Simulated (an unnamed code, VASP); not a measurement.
## Cross-check of HfO2 between VASP and the unnamed code

One calculation is typed for both programs; each brings its own data sets. How far apart do they land? The cell is taken from a series of runs on this material, whose earlier steps may have relaxed, scaled, displaced or heated it; both programs get it as it stands.

Calculated with the unnamed code; plane waves, with VASP 6.6.1 beside it; PBEsol.

**1. The structure**

Symmetry: I4_1/acd, No. 142, tetragonal system. Conventional cell: a = 5.044 Å, b = 5.044 Å, c = 10.088 Å, α = 90.00°, β = 90.00°, γ = 90.00°. Hf has 8 O at 2.16 to 2.21 Å nearest. O has 4 Hf at 2.16 to 2.21 Å nearest. Farther neighbours and most contacts between anions are not listed.

As a file:

```cif
data_structure
_symmetry_space_group_name_H-M 'I4_1/acd:1'
_symmetry_Int_Tables_number 142
_cell_length_a 5.0438
_cell_length_b 5.0438
_cell_length_c 10.0875
_cell_angle_alpha 90.000
_cell_angle_beta 90.000
_cell_angle_gamma 90.000
_cell_volume 256.62
loop_
_atom_site_label
_atom_site_type_symbol
_atom_site_symmetry_multiplicity
_atom_site_Wyckoff_symbol
_atom_site_fract_x
_atom_site_fract_y
_atom_site_fract_z
_atom_site_occupancy
Hf1 Hf 8 a 0.50000 0.50000 0.00000 1
O1 O 16 e 0.75000 0.74207 0.12500 1
```

**2. The unnamed code: single point, PBEsol, pair 1**

The unnamed code runs on its default PAW (the set named soft_2) files.

With cell and atoms fixed, the geometry can't cause a difference; cores, projectors, grids and the points listed under the comparison can.

input.yaml

```yaml
crystal:
  lattice:
    - [0.0, 0.0, -5.0437592588]
    - [5.0437592588, 0.0, 0.0]
    - [2.5218796294, -5.0437592588, -2.5218796294]
  atoms:
    - { symbol: Hf, position: [0.5, 0.5, 0.0] }
    - { symbol: Hf, position: [0.0, 0.0, 0.0] }
    - { symbol: Hf, position: [0.25, 0.75, 0.5] }
    - { symbol: Hf, position: [0.75, 0.25, 0.5] }
    - { symbol: O, position: [0.625, 0.6170694074, 0.25] }
    - { symbol: O, position: [0.125, 0.1329305926, 0.25] }
    - { symbol: O, position: [0.3829305926, 0.875, 0.75] }
    - { symbol: O, position: [0.8670694074, 0.375, 0.75] }
    - { symbol: O, position: [0.3670694074, 0.375, 0.75] }
    - { symbol: O, position: [0.8829305926, 0.875, 0.75] }
    - { symbol: O, position: [0.125, 0.6329305926, 0.25] }
    - { symbol: O, position: [0.625, 0.1170694074, 0.25] }
kpoints:
  mp_grid: { grid: [6, 6, 6] }
hamiltonian:
  xc: pbesol
scf:
  occupations: { method: gaussian, width: 0.02 }
output:
  forces: true
  stress: true
  eigenvalues: true
```

The run is started by

```
$ dft run input.yaml --threads 4 --pin off --max-ram 7168MiB --backend cpu --events-out ev --progress --plain --runs-dir out
```

Numbers of over 12 decimals in the logs are rounded to 6 here.

Output:

```text
Engine: dft, aarch64-unknown-linux-gnu
Pseudopotentials: kind: paw
Pseudopotential: Hf, paw, valence charge 26, recommended cutoff 420 eV (normal), Hf.paw
Pseudopotential: O, paw, valence charge 6, recommended cutoff 420 eV (normal), O.paw
Functional definition: PBEsol
  exchange = pbesol_x
  correlation = pbesol_c
Crystal: 12 atoms, lattice volume = 128.311 Å³
Basis set: ecut = 420 eV, 2477 PW (Γ), exchange–correlation on 72×72×90 points (8 copies of the dense FFT grid, shifted against one another)
Bands: 92, of which v1, the nominal top of the filled ones, is band 76 counted from 1 (75 counted from 0)
Symmetry: 16 space group operations
Space group: I41/acd (ITA 142), of the structure as read, at distance tolerance 5.0e-5 Å
k-points: 30 of 216
Non-local potential: Hf, projectors of the file, l = 0: 3, l = 1: 2, l = 2: 2, l = 3: 3
Non-local potential: O, projectors of the file, l = 0: 2, l = 1: 2, l = 2: 1
PAW form: soft (Blöchl's): semilocal exchange-correlation on the pseudo side does not see the compensation charge
PAW frozen core: Hf, regenerated for the run's functional, and the local potential with it (the file was generated under x = pbe(κ = 0.804, μ = 0.219515), c = pbe(β = 0.066725))
PAW frozen core: O, regenerated for the run's functional, and the local potential with it (the file was generated under x = pbe(κ = 0.804, μ = 0.219515), c = pbe(β = 0.066725))
PAW one-centre angular grid: Hf, 590 points (default); XC on 64 Gauss nodes
PAW one-centre angular grid: O, 110 points (default); XC on 64 Gauss nodes
Initial density: superposition of atomic densities (neutral atoms: chi_scale 0, normalization atom), corrected by the library's trained network
Initial wavefunctions: pseudopotential atomic-orbital guess
Functional: x = pbesol(κ = 0.804, μ = 0.123457), c = pbesol(β = 0.046)
SCF iter   1: F=—  HF=-66900.371016 eV  |F-HF|=—  |Δ(HF+E_count)|=         —  Δρ=1.72e-2  dr2=2.97e-1  ethr=1.77e-3  ⟨swp⟩=6.0  Hψ=8409  notcnv=0  defer=32
preconditioner: auto → Resta (q_TF=auto, 2.806 Å⁻¹)  ε∞=5.7  [insulator: Δε(μ)=3.513 eV  Ē_g=18.165 eV  σ=0.020 eV  W_gap=1.00  n_scr=44 (ndim 8)  ℏωp=39.3 eV  f_vac=0.062  D(μ)=0.00/eV (n_scr^D=0)  ε∞_Penn≈5.7]
SCF iter   2: F=—  HF=-66900.293522 eV  |F-HF|=—  |Δ(HF+E_count)|=   7.75e-2  Δρ=2.55e-3  dr2=3.03e-3  ethr=1.96e-4  ⟨swp⟩=2.0  Hψ=5125  notcnv=0  defer=241
SCF iter   3: F=—  HF=-66900.293965 eV  |F-HF|=—  |Δ(HF+E_count)|=   4.43e-4  Δρ=1.38e-3  dr2=1.03e-3  ethr=1.99e-6  ⟨swp⟩=2.1  Hψ=4167  notcnv=0  defer=122
automatic band count: iteration 3 solves 88 bands in place of 92: the levels show a gap, and the empty bands left out lie too high to hold charge; the band table lists the bands solved (type scf.n_extra_bands for more)
SCF iter   4: F=—  HF=-66900.294482 eV  |F-HF|=—  |Δ(HF+E_count)|=   5.17e-4  Δρ=6.82e-4  dr2=3.45e-4  ethr=6.77e-7  ⟨swp⟩=2.0  Hψ=4157  notcnv=0  defer=122
SCF iter   5: F=—  HF=-66900.294274 eV  |F-HF|=—  |Δ(HF+E_count)|=   2.09e-4  Δρ=1.57e-4  dr2=2.25e-5  ethr=2.27e-7  ⟨swp⟩=2.1  Hψ=4374  notcnv=0  defer=122
SCF iter   6: F=—  HF=-66900.294267 eV  |F-HF|=—  |Δ(HF+E_count)|=   6.18e-6  Δρ=2.48e-5  dr2=8.22e-7  ethr=1.48e-8  ⟨swp⟩=2.1  Hψ=4571  notcnv=0  defer=122
SCF iter   7: F=-66900.294267 eV  HF=-66900.294267 eV  |F-HF|=2.22e-8  |Δ(HF+E_count)|=   3.59e-7  Δρ=5.01e-6  dr2=4.70e-8  ethr=6.58e-11  ⟨swp⟩=10.0  Hψ=13116  notcnv=0
SCF 1 converged in 7 iterations: F = -66900.294267 eV  dr2 = 4.70e-8
  greatest PAW one-centre occupation: 0.999 electrons in one spin orbital (limit 2), on the Hf atom at site 3 (counted from 0), in its partial waves of l = 3
SCF converged after 7 iterations
Free energy (F): -66900.294267 eV
Harris-Foulkes:  -66900.294267 eV  (|F-HF|=2.22e-8)
Internal energy: -66900.294267 eV  (E = F + TS)
E sigma→0 (E₀):  -66900.294267 eV
Fermi energy:    18.067409 eV
--- Per-component energies (eV) ---
  E_band       = 246.845260
  E_kinetic    = 3087.703341
  E_local      = -22780.738525  (includes V_loc(G=0)·N_el)
  E_nonlocal   = -4563.294066
  E_hartree    = 10455.459220
  E_xc         = -1775.031874
  E_vxc        = -1814.269671  (∫ρ·V_xc dr)
  E_paw        = -28444.189811  (= ΣΔE_a)
  E_vpaw       = 5406.493335  (= ΣTr[D̂ρ^β])
  E_aug_tail   = 0.019803  (compensation charges beyond the density's cutoff)
  E_ewald      = -22885.509024
  E_core_change = 5.286670  (= ΣΔE_core)
  E_smearing   = -0.000000  (= −TS)
  E_closure    = -0.000000  (closes the sum)
  Σ components = -66900.294267   (vs F -66900.294267, Δ=0.00e0)
--- Forces (eV/Å), atoms counted from 1 ---
  atom   1  Hf    -0.00000000    -0.00000000     0.00000000
  atom   2  Hf     0.00000000    -0.00000000     0.00000000
  atom   3  Hf    -0.00000000     0.00000000     0.00000000
  atom   4  Hf     0.00000000    -0.00000000     0.00000000
  atom   5  O     -0.00027593    -0.00000000     0.00000000
  atom   6  O      0.00027593    -0.00000000     0.00000000
  atom   7  O      0.00000000    -0.00000000    -0.00027593
  atom   8  O      0.00000000     0.00000000     0.00027593
  atom   9  O      0.00000000     0.00000000     0.00027593
  atom  10  O      0.00000000     0.00000000    -0.00027593
  atom  11  O      0.00027593     0.00000000     0.00000000
  atom  12  O     -0.00027593     0.00000000     0.00000000
  max |Σ_I F_I| component: 3.47e-18 eV/Å
--- Stress (GPa, compression-positive) ---
        0.164093       0.000000       0.000000
        0.000000       0.181382       0.000000
        0.000000       0.000000       0.164093
  P = ⅓ Tr σ = 0.1699 GPa (1.699 kbar)
--- Band table (eV; the first three rows and the last of 30) ---
  k-point 0: bands = [... 72 lower, 15.5971, 15.9764, 15.9982, 16.2129, 19.9506, 20.0454, 20.0459, 20.9945, ... 8 higher]
  k-point 1: bands = [... 72 lower, 15.6023, 15.6784, 16.0348, 16.0543, 20.0877, 20.1397, 20.3063, 20.6244, ... 8 higher]
  k-point 2: bands = [... 72 lower, 15.6063, 15.6063, 16.1458, 16.1568, 20.1366, 20.1423, 20.3997, 20.4262, ... 8 higher]
  k-point 29: bands = [... 72 lower, 14.6821, 14.6821, 15.2215, 15.2215, 20.5675, 20.5675, 20.7247, 20.7247, ... 8 higher]
```

The job ended after 6.3 s (4 threads of Arm Neoverse V1, shared host).

The column dr2 measures how far the density is from self-consistency, as an energy; F and HF (Harris–Foulkes) agree once it is small.

The run ends at a pressure of 0.17 GPa, with forces up to 2.8e-4 eV/Å.

**3. VASP: single point, PBEsol, pair 1**

The same cell, functional, mesh and smearing now go to VASP, with its own data sets.

Lines of VASP's logs that name or quote its potential files are left out.

INCAR

```
SYSTEM = HfO2
PREC = Accurate
ENCUT = 600
EDIFF = 1E-06
NELM = 120
ISMEAR = 0
SIGMA = 0.02
LREAL = .FALSE.
ALGO = Normal
GGA = PS
NBANDS = 56
LASPH = .TRUE.
LORBIT = 11
LWAVE = .FALSE.
LCHARG = .FALSE.
ISIF = 2
GGA_COMPAT = .FALSE.
EFERMI = MIDGAP
KPAR = 2
```

POSCAR

```
HfO2
1.0
    0.0000000000      0.0000000000     -5.0437592588
    5.0437592588      0.0000000000      0.0000000000
    2.5218796294     -5.0437592588     -2.5218796294
Hf O
4 8
Direct
    0.5000000000      0.5000000000      0.0000000000
    0.0000000000      0.0000000000      0.0000000000
    0.2500000000      0.7500000000      0.5000000000
    0.7500000000      0.2500000000      0.5000000000
    0.6250000000      0.6170694074      0.2500000000
    0.1250000000      0.1329305926      0.2500000000
    0.3829305926      0.8750000000      0.7500000000
    0.8670694074      0.3750000000      0.7500000000
    0.3670694074      0.3750000000      0.7500000000
    0.8829305926      0.8750000000      0.7500000000
    0.1250000000      0.6329305926      0.2500000000
    0.6250000000      0.1170694074      0.2500000000
```

KPOINTS

```
Automatic mesh
0
Gamma
6 6 6
0 0 0
```

PAW data sets: Hf_pv and O (PBE family, release 64).

The run is started by

```
$ mpirun -np 2 vasp_std
```

Output:

```text
[banner, memory and clock lines left out]
running    2 mpi-ranks, on    1 nodes
 distrk:  each k-point on    1 cores,    2 groups
 distr:  one band on    1 cores,    1 groups

 POSCAR found type information on POSCAR HfO
 POSCAR found :  2 types and      12 ions
|                                                                             |
|               ----> ADVICE to this user running VASP <----                  |
|                                                                             |
|     You enforced a specific xc type in the INCAR file but a different       |
|     [... a line on the potential file left out ...]
|     I HOPE YOU KNOW WHAT YOU ARE DOING!                                     |
|                                                                             |

 LDA part: xc-table for (Slater+PW92), standard interpolation
 POSCAR, INCAR and KPOINTS ok, starting setup
 FFT: planning ... GRIDC
 FFT: planning ... GRID_SOFT
 FFT: planning ... GRID
 WAVECAR not read
 entering main loop
       N       E                     dE             d eps       ncg     rms          rms(c)
DAV:   1     0.593874568671E+03    0.59387E+03   -0.54429E+04  3368   0.177E+03
DAV:   2    -0.109319723139E+03   -0.70319E+03   -0.67954E+03  4200   0.430E+02
DAV:   3    -0.146957182051E+03   -0.37637E+02   -0.37452E+02  3936   0.877E+01
DAV:   4    -0.147443348407E+03   -0.48617E+00   -0.48550E+00  4096   0.109E+01
DAV:   5    -0.147449895116E+03   -0.65467E-02   -0.65453E-02  4024   0.118E+00    0.102E+02
DAV:   6    -0.127095371744E+03    0.20355E+02   -0.10333E+02  3808   0.393E+01    0.867E+01
DAV:   7    -0.126663767843E+03    0.43160E+00   -0.50171E+00  4048   0.108E+01    0.527E+01
DAV:   8    -0.126596015584E+03    0.67752E-01   -0.57157E-01  4048   0.422E+00    0.113E+01
DAV:   9    -0.126552091397E+03    0.43924E-01   -0.17315E-01  3824   0.207E+00    0.415E+00
DAV:  10    -0.126549931868E+03    0.21595E-02   -0.17026E-02  4200   0.599E-01    0.189E-01
DAV:  11    -0.126549980002E+03   -0.48135E-04   -0.12847E-03  4040   0.167E-01    0.286E-01
DAV:  13    -0.126550003466E+03   -0.27542E-05   -0.63728E-06  4016   0.106E-02    0.232E-02
DAV:  14    -0.126550003904E+03   -0.43765E-06   -0.19051E-07  2376   0.229E-03
   1 F= -.12655000E+03 E0= -.12655000E+03  d E =0.000000E+00
```

OUTCAR, selected parts (step 3):

```text
ion  position               nearest neighbor table
   1  0.500  0.500  0.000-   5 2.16   6 2.16   7 2.16   8 2.16   9 2.21  10 2.21  11 2.21  12 2.21
                             3 3.57   4 3.57   3 3.57   4 3.57   2 3.57   3 3.57   4 3.57   2 3.57
   2  0.000  0.000  0.000-   9 2.16  10 2.16  11 2.16  12 2.16   5 2.21   6 2.21   7 2.21   8 2.21
                             3 3.57   4 3.57   4 3.57   3 3.57   1 3.57   3 3.57   4 3.57   1 3.57
   3  0.250  0.750  0.500-   9 2.16  10 2.16  11 2.16  12 2.16   5 2.21   6 2.21   7 2.21   8 2.21
                             2 3.57   4 3.57   2 3.57   1 3.57   1 3.57   1 3.57   2 3.57   2 3.57
   4  0.750  0.250  0.500-   5 2.16   6 2.16   7 2.16   8 2.16   9 2.21  10 2.21  11 2.21  12 2.21
                             2 3.57   3 3.57   1 3.57   2 3.57   1 3.57   1 3.57   2 3.57   1 3.57
   5  0.625  0.617  0.250-   1 2.16   4 2.16   3 2.21   2 2.21
   6  0.125  0.133  0.250-   1 2.16   4 2.16   3 2.21   2 2.21
   7  0.383  0.875  0.750-   1 2.16   4 2.16   3 2.21   2 2.21
   8  0.867  0.375  0.750-   1 2.16   4 2.16   3 2.21   2 2.21
   9  0.367  0.375  0.750-   2 2.16   3 2.16   1 2.21   4 2.21
  10  0.883  0.875  0.750-   2 2.16   3 2.16   1 2.21   4 2.21
  11  0.125  0.633  0.250-   2 2.16   3 2.16   1 2.21   4 2.21
  12  0.625  0.117  0.250-   2 2.16   3 2.16   1 2.21   4 2.21

  LATTYP: Found a body centered tetragonal cell.
 ALAT       =     5.0437592588
 C/A-ratio  =     2.0000000000

 Subroutine GETGRP returns: Found 16 space group operations
 (whereof  4 operations were pure point group operations)

The static configuration has the point symmetry S_4 .
 The point group associated with its full space group is D_4h.

 Found     30 irreducible k-points:

   k-points           NKPTS =     30   k-points in BZ     NKDIM =     30   number of bands    NBANDS=     56

   dimension x,y,z NGX =    40 NGY =   40 NGZ =   50
   dimension x,y,z NGXF=    80 NGYF=   80 NGZF=  100

   ENCUT  =  600.0 eV  44.10 Ry    6.64 a.u.  10.07 10.07 12.34*2*pi/ulx,y,z

   NELECT =      88.0000    total number of electrons

 k-points in reciprocal lattice and weights: Automatic mesh
   0.00000000  0.00000000  0.00000000       0.005
   0.16666667  0.00000000  0.00000000       0.037
   0.33333333  0.00000000  0.00000000       0.037
   0.50000000  0.00000000  0.00000000       0.019
   0.16666667  0.16666667  0.00000000       0.037
   0.33333333  0.16666667  0.00000000       0.074
   0.50000000  0.16666667  0.00000000       0.074
  -0.33333333  0.16666667 -0.00000000       0.074
  -0.16666667  0.16666667  0.00000000       0.019
[...]
-0.16666667 -0.16666667  0.33333333       0.019
   0.00000000  0.00000000  0.50000000       0.005

 average (electrostatic) potential at core
       1 -36.8978       2 -36.8978       3 -36.8978       4 -36.8978       5 -69.4733
       6 -69.4733       7 -69.4733       8 -69.4733       9 -69.4733      10 -69.4733
      11 -69.4733      12 -69.4733

 E-fermi :   6.1159

 k-point     1 :       0.0000    0.0000    0.0000
  band No.  band energies     occupation
    ...
     40       3.6342      2.00000
     41       3.6440      2.00000
     42       4.0126      2.00000
     43       4.0349      2.00000
     44       4.2492      2.00000
     45       8.0114      0.00000
     46       8.0918      0.00000
     47       8.0924      0.00000
     48       9.0548      0.00000
     49       9.0637      0.00000
    ...

 k-point     2 :       0.1667    0.0000    0.0000
  band No.  band energies     occupation
    ...
     40       3.4923      2.00000
     41       3.6551      2.00000
     42       3.6868      2.00000
     43       3.8207      2.00000
     44       4.0657      2.00000
     45       8.2344      0.00000
     46       8.2511      0.00000
     47       8.3945      0.00000
     48       8.8073      0.00000
     49       8.9094      0.00000
    ...

 k-point     3 :       0.3333    0.0000    0.0000
  band No.  band energies     occupation
    ...
     40       3.1264      2.00000
     41       3.3790      2.00000
     42       3.5899      2.00000
     43       3.6732      2.00000
     44       3.6769      2.00000
     45       8.5293      0.00000
     46       8.5990      0.00000
     47       8.7515      0.00000
     48       8.7531      0.00000
     49       8.8647      0.00000
    ...

  Total       -3.0135850     -3.0000214     -3.0135850      0.0000000     -0.0000000      0.0000000
  in kB      -37.6297188    -37.4603555    -37.6297188      0.0000000     -0.0000000      0.0000000
  external PRESSURE =     -37.5732644 kB  Pullay stress =       0.0000000 kB

  energy-cutoff  :      600.00
  volume of cell :      128.31
      direct lattice vectors                 reciprocal lattice vectors
     0.000000000  0.000000000 -5.043759259     0.000000000  0.099132408 -0.198264816
     5.043759259  0.000000000  0.000000000     0.198264816  0.099132408  0.000000000
     2.521879629 -5.043759259 -2.521879629     0.000000000 -0.198264816  0.000000000

 POSITION                                       TOTAL-FORCE (eV/Angst)
 -----------------------------------------------------------------------------------
      2.52188      0.00000     -2.52188         0.000000     -0.000000      0.000000
      0.00000      0.00000      0.00000         0.000000     -0.000000      0.000000
      5.04376     -2.52188     -2.52188        -0.000000     -0.000000     -0.000000
      2.52188     -2.52188     -5.04376        -0.000000     -0.000000     -0.000000
      3.74282     -1.26094     -3.78282        -0.004971      0.000000      0.000000
      1.30094     -1.26094     -1.26094         0.004971      0.000000      0.000000
      6.30470     -3.78282     -3.82282        -0.000000     -0.000000     -0.004971
      3.78282     -3.78282     -6.26470         0.000000     -0.000000      0.004971
      3.78282     -3.78282     -3.74282         0.000000      0.000000      0.004971
      6.30470     -3.78282     -6.34470        -0.000000      0.000000     -0.004971
      3.82282     -1.26094     -1.26094         0.004971      0.000000      0.000000
      1.22094     -1.26094     -3.78282        -0.004971     -0.000000     -0.000000
 -----------------------------------------------------------------------------------
    total drift:                                0.000000     -0.000000     -0.000000

  FREE ENERGIE OF THE ION-ELECTRON SYSTEM (eV)
  ---------------------------------------------------
  free  energy   TOTEN  =      -126.5500039036 eV

  energy  without entropy=     -126.5500039036  energy(sigma->0) =     -126.55000390

 total charge
# of ion       s       p       d       tot
------------------------------------------
    1        0.300   6.602   1.407   8.310
    2        0.300   6.602   1.407   8.310
    3        0.300   6.602   1.407   8.310
    4        0.300   6.602   1.407   8.310
    5        1.553   3.543   0.000   5.096
    6        1.553   3.543   0.000   5.096
    7        1.553   3.543   0.000   5.096
    8        1.553   3.543   0.000   5.096
    9        1.553   3.543   0.000   5.096
   10        1.553   3.543   0.000   5.096
   11        1.553   3.543   0.000   5.096
   12        1.553   3.543   0.000   5.096
--------------------------------------------------
tot         13.625  54.752   5.630  74.006

[... 3 further parts left out ...]
```

Harder data sets than Hf_pv exist (the GW ones), and pressures, volumes and forces can shift noticeably with them.

**4. Side by side**

Known differences besides the potentials themselves: the data sets hold 152 valence electrons in the unnamed code (on its default PAW (the set named soft_2) files) and 88 in VASP; the cutoff is 420 eV in the unnamed code and 600 eV in VASP; the unnamed code makes its cores anew for this functional, VASP keeps those of its PBE data sets. Total energies have different zeros and are not compared.

Both answers:

```
              quantity  unnamed  VASP  difference
        pressure (GPa)    0.17  -3.76       +3.93
gap on the k mesh (eV)   3.709  3.733      -0.024
```

The largest component of a force difference here is 5 meV/Å. A gap on the mesh is an upper bound, since the band edges may lie between its points; neither run holds spin-orbit coupling, which can move the band edges of a compound of Hf.

**5. Further runs**

Further runs change the set-up of one program: the unnamed code's method, potentials or start, or VASP's data sets, cutoff or form of LDA. The table gives the unnamed code less VASP for each quantity, since a change that brings one quantity closer may part another.

```
                                run  r.m.s. force difference (meV/Å)  pressure (GPa)  gap on the k mesh (eV)
                           as above                              2.2             3.9                  -0.024
VASP with the data sets Hf_sv and O                              1.1             2.8                  -0.037
```

[end of part 1 of 2]

[Lines on the potential files, build, host, timing and source positions are cut from VASP's logs without a mark.]

[Logs are printed without paths, hosts, clocks, repeated set-up lines and the standing remarks that a program may print on its own settings, such as how far it seeks lower states.]

[Hosts, paths, dates, database ids (printed as entryN), source tags and the programs' standing remarks are cut or masked in the printed files.]

[VASP runs that did not converge can be left out without a line of their own.]
